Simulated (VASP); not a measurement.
A run of VASP 6.6.1 is set up as follows.

The input INCAR:

```
SYSTEM = CuPd
  ALGO = Normal
  EDIFF = 1E-6
  ENCUT = 520
  GGA = PS
  ISIF = 2
  ISMEAR = -1
  LASPH = .TRUE.
  LCHARG = .TRUE.
  LELF = .TRUE.
  LREAL = .FALSE.
  LVHAR = .TRUE.
  LWAVE = .FALSE.
  NBANDS = 18
  NELM = 60
  PREC = Accurate
  SIGMA = 0.05
```

The input KPOINTS:

```
k-points
0
G
  14 14 14
  0 0 0
```

The input POSCAR:

```
CuPd
1.0
    3.0477600000      0.0000000000      0.0000000000
    0.0000000000      3.0477600000      0.0000000000
    0.0000000000      0.0000000000      2.9880000000
Cu Pd
1 1
Direct
    0.0000000000      0.0000000000      0.0000000000
    0.5000000000      0.5000000000      0.5000000000
```

Potentials or basis: VASP PAW PBE potentials, release 64 (Cu, Pd).

Launch:

```bash
$ cat potpaw_PBE.64/Cu/POTCAR potpaw_PBE.64/Pd/POTCAR > POTCAR
$ mpirun -np 1 vasp_std > vasp.out
```

Task: Estimate the band gap on the k mesh.

Result: Zero (an odd number of electrons rules out a gap without spin polarisation).

Task: Predict the pressure.

Result: -10.0 GPa.

Stress tensor (GPa, compression positive):
```
-10.18   0.00   0.00
  0.00 -10.18   0.00
  0.00   0.00  -9.62
```

Caveat: the cell differs from its parent crystal (equal xx and yy strain of +2 %); the cell stands under tension; the PAW data sets were made with another functional, which shifts forces and pressure a little.

The PBEsol single point behind this (2 atoms in its input) took 2.8 min (wall time) on one MPI rank of Intel Xeon 8259CL. The host was shared with other jobs.
